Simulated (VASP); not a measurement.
Here is a VASP 6.6.1 calculation.

The input INCAR:

```
PREC = Accurate
ENCUT = 600
EDIFF = 1E-6
ISMEAR = 0
SIGMA = 0.1
LREAL = F
LASPH = T
NELM = 100
ALGO = Fast
ISIF = 3
LWAVE = F
LCHARG = F
GGA = PE
IVDW = 12
IBRION = 2
NSW = 100
EDIFFG = -0.01
```

File KPOINTS:

```
Automatic mesh
0
Gamma
  16 16 16
```

Contents of POSCAR:

```
CdAg
1.0
    3.3527164500      0.0000000000      0.0000000000
    0.0000000000      3.3527164500      0.0000000000
    0.0000000000      0.0000000000      3.3527164500
Cd Ag
1 1
Direct
    0.5000000000      0.5000000000      0.5000000000
    0.0000000000      0.0000000000      0.0000000000
```

Potentials or basis: VASP PAW PBE potentials, release 64 (Cd, Ag).

Launch:

```bash
$ cat potpaw_PBE.64/Cd/POTCAR potpaw_PBE.64/Ag/POTCAR > POTCAR
$ mpirun -np 1 vasp_std > vasp.out
```

Question: What does it give for the space group after relaxing (to 0.05 Å)?

Answer: Pm-3m (No. 221).

Question: Predict the dispersion energy per atom.

Answer: -0.531 eV.

Question: Estimate the band gap on the k mesh.

Answer: None (metal or under the smearing width).

Question: Predict the relaxed volume.

Answer: 18.44 Å³/atom.

Step by step:
| step | energy change (eV) | largest force (eV/Å) | pressure (GPa) | volume (Å³) |
| --- | --- | --- | --- | --- |
| 1 | 0.0000 | 0.0000 | -1.85 | 37.69 |
| 2 | -0.0037 | 0.0000 | 0.93 | 36.51 |
| 3 | -0.0048 | 0.0000 | 0.06 | 36.88 |

Caveat: pairwise dispersion overbinds metals, which lowers pressure and volume.

Cost: the PBE+D3(BJ) cell relaxation behind this (2 atoms in its input) needed 70 s of wall time on one MPI rank of Intel Xeon 6975P-C (Granite Rapids). The host was shared with other jobs, which can slow a run.
